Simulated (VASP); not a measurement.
# Settings for Rb: equation of state

Rb, Im-3m (no. 229), 1 atom in the cell. RevPBE; PAW potentials Rb_sv (PBE set). VASP 6.6.1.

Wanted: equilibrium volume within 1 %; bulk modulus within 5 %.

What the run is for: equation of state; Accuracy asked: screening.

The series start from Plane-wave cutoff (eV): 290; Smearing width (eV): 0.1; k-point mesh: 9 × 9 × 9; Volumes: 5 from 0.92 to 1.08; Precision mode (PREC): Accurate; Electronic threshold (eV): 1e-6; Aspherical gradient terms in the spheres (LASPH): yes; Start of each volume: each volume from scratch. Each series keeps the choices made before it, and each single choice may use up half of a tolerance. Times cover all steps of a run.

## Plane-wave cutoff (eV)

| Plane-wave cutoff (eV) | Equilibrium volume (Å³/atom) | Bulk modulus (GPa) | Time (s) |
|---|---|---|---|
| 180 | 99.81 | 2.461 | 16 |
| 220 | 99.3 | 2.43 | 17 |
| 250 | 99.65 | 2.281 | 27 |
| 290 | 99.35 | 2.347 | 28 |
| 330 | 99.22 | 2.386 | 34 |
| 380 | 99.15 | 2.39 | 33 |
| 460 | 99.07 | 2.4 | 52 |
| 580 (reference) | 99.07 | 2.39 | 83 |

Chosen: 290, the loosest value from which every tighter one stays within half of the tolerance.

## Smearing width (eV)

| Smearing width (eV) | Equilibrium volume (Å³/atom) | Bulk modulus (GPa) | Time (s) |
|---|---|---|---|
| 0.4 | 99.19 | 2.346 | 31 |
| 0.3 | 99.12 | 2.352 | 30 |
| 0.2 | 99.24 | 2.344 | 32 |
| 0.15 | 99.3 | 2.346 | 28 |
| 0.1 | 99.35 | 2.347 | 28 |
| 0.05 (reference) | 99.37 | 2.361 | 28 |

Chosen: 0.4.

These runs use the 9 × 9 × 9 mesh.

## k-point mesh

| k-point mesh | Equilibrium volume (Å³/atom) | Bulk modulus (GPa) | Time (s) |
|---|---|---|---|
| 3 × 3 × 3 | 96.41 | 2.636 | 12 |
| 4 × 4 × 4 | 101.7 | 2.507 | 14 |
| 5 × 5 × 5 | 98.4 | 2.631 | 15 |
| 6 × 6 × 6 | 100.3 | 2.259 | 18 |
| 8 × 8 × 8 | 99.54 | 2.415 | 24 |
| 9 × 9 × 9 | 99.19 | 2.346 | 31 |
| 11 × 11 × 11 (reference) | 99.41 | 2.332 | 40 |

Chosen: 9 × 9 × 9.

## Volumes

| Volumes | Equilibrium volume (Å³/atom) | Bulk modulus (GPa) | Time (s) |
|---|---|---|---|
| 5 from 0.88 to 1.12 | 99.16 | 2.374 | 28 |
| 5 from 0.92 to 1.08 | 99.19 | 2.346 | 31 |
| 7 from 0.91 to 1.09 (reference) | 99.19 | 2.366 | 39 |

Chosen: 5 from 0.88 to 1.12.

## Precision mode (PREC)

| Precision mode (PREC) | Equilibrium volume (Å³/atom) | Bulk modulus (GPa) | Time (s) |
|---|---|---|---|
| SingleN | 99.04 | 2.348 | 16 |
| Normal | 99.17 | 2.368 | 17 |
| Accurate (reference) | 99.16 | 2.374 | 28 |

Chosen: SingleN.

## Electronic threshold (eV)

| Electronic threshold (eV) | Equilibrium volume (Å³/atom) | Bulk modulus (GPa) | Time (s) |
|---|---|---|---|
| 0.001 | 99.04 | 2.349 | 13 |
| 0.0001 | 99.04 | 2.348 | 14 |
| 1e-5 | 99.04 | 2.348 | 15 |
| 1e-6 | 99.04 | 2.348 | 16 |
| 1e-7 (reference) | 99.04 | 2.348 | 17 |

Chosen: 0.001.

## Aspherical gradient terms in the spheres (LASPH)

| Aspherical gradient terms in the spheres (LASPH) | Equilibrium volume (Å³/atom) | Bulk modulus (GPa) | Time (s) |
|---|---|---|---|
| no | 99.04 | 2.349 | 12 |
| yes (reference) | 99.04 | 2.349 | 13 |

Chosen: no.

## Start of each volume

| Start of each volume | Equilibrium volume (Å³/atom) | Bulk modulus (GPa) | Time (s) |
|---|---|---|---|
| each volume from scratch | 99.04 | 2.349 | 12 |
| orbitals of the volume before (WAVECAR) | 99.15 | 2.291 | 10 |

Chosen: orbitals of the volume before (WAVECAR); it saves 2.2 s of 12, less than 30 %.

## All choices together

| Input | Equilibrium volume (Å³/atom) | Bulk modulus (GPa) | Time (s) |
|---|---|---|---|
| the program's defaults (naive) | 104.2 | 1.771 | 5.4 |
| chosen settings | 99.15 | 2.291 | 10 |
| reference settings throughout | 99.03 | 2.38 | 203 |

The tolerance is met.

## The input

INCAR:
```
SYSTEM = Rb
ALGO = Normal ; EDIFF = 0.001
ENCUT = 290 ; GGA = RE
GGA_COMPAT = .FALSE. ; ISIF = 2
ISMEAR = 1 ; LASPH = .FALSE.
LCHARG = .FALSE. ; LREAL = .FALSE.
LWAVE = .TRUE. ; NELM = 120
NSW = 0 ; PREC = SingleN
SIGMA = 0.4
```

KPOINTS:
```
Automatic mesh
0
Gamma
  9 9 9
  0 0 0
```

POSCAR.step1:
```
Rb
1.0
   -2.6855908299      2.6855908299      2.6855908299
    2.6855908299     -2.6855908299      2.6855908299
    2.6855908299      2.6855908299     -2.6855908299
Rb
1
Direct
    0.0000000000      0.0000000000      0.0000000000
```

POSCAR.step2:
```
Rb
1.0
   -2.7452900697      2.7452900697      2.7452900697
    2.7452900697     -2.7452900697      2.7452900697
    2.7452900697      2.7452900697     -2.7452900697
Rb
1
Direct
    0.0000000000      0.0000000000      0.0000000000
```

POSCAR.step3:
```
Rb
1.0
   -2.8025000000      2.8025000000      2.8025000000
    2.8025000000     -2.8025000000      2.8025000000
    2.8025000000      2.8025000000     -2.8025000000
Rb
1
Direct
    0.0000000000      0.0000000000      0.0000000000
```

POSCAR.step4:
```
Rb
1.0
   -2.8574649348      2.8574649348      2.8574649348
    2.8574649348     -2.8574649348      2.8574649348
    2.8574649348      2.8574649348     -2.8574649348
Rb
1
Direct
    0.0000000000      0.0000000000      0.0000000000
```

POSCAR.step5:
```
Rb
1.0
   -2.9103929441      2.9103929441      2.9103929441
    2.9103929441     -2.9103929441      2.9103929441
    2.9103929441      2.9103929441     -2.9103929441
Rb
1
Direct
    0.0000000000      0.0000000000      0.0000000000
```

Commands (each step's output is kept before the next begins):
```
cat potpaw_PBE.64/Rb_sv/POTCAR > POTCAR
cp POSCAR.step1 POSCAR
mpirun -np 1 vasp_std > vasp.out
cp POSCAR.step2 POSCAR
mpirun -np 1 vasp_std > vasp.out
cp POSCAR.step3 POSCAR
mpirun -np 1 vasp_std > vasp.out
cp POSCAR.step4 POSCAR
mpirun -np 1 vasp_std > vasp.out
cp POSCAR.step5 POSCAR
mpirun -np 1 vasp_std > vasp.out
```

Limits: The minimum lies outside the volumes run, so volume and modulus are extrapolated and a better centred series is needed.

The chosen input took VASP 6.6.1 10 s on 1 core (Intel Xeon Platinum 8488C (Sapphire Rapids)), a shared host.

## An input that fails: cutoff far too low

It runs to its end, but against the unchanged starting input it is off by 0.87 % in the equilibrium volume, 220 % in the bulk modulus.

Changes against the starting input:
```
(all steps)
- PREC = Accurate
- NELM = 120
- ENCUT = 290
+ PREC = Low
+ NELM = 56
+ ENCUT = 130
```
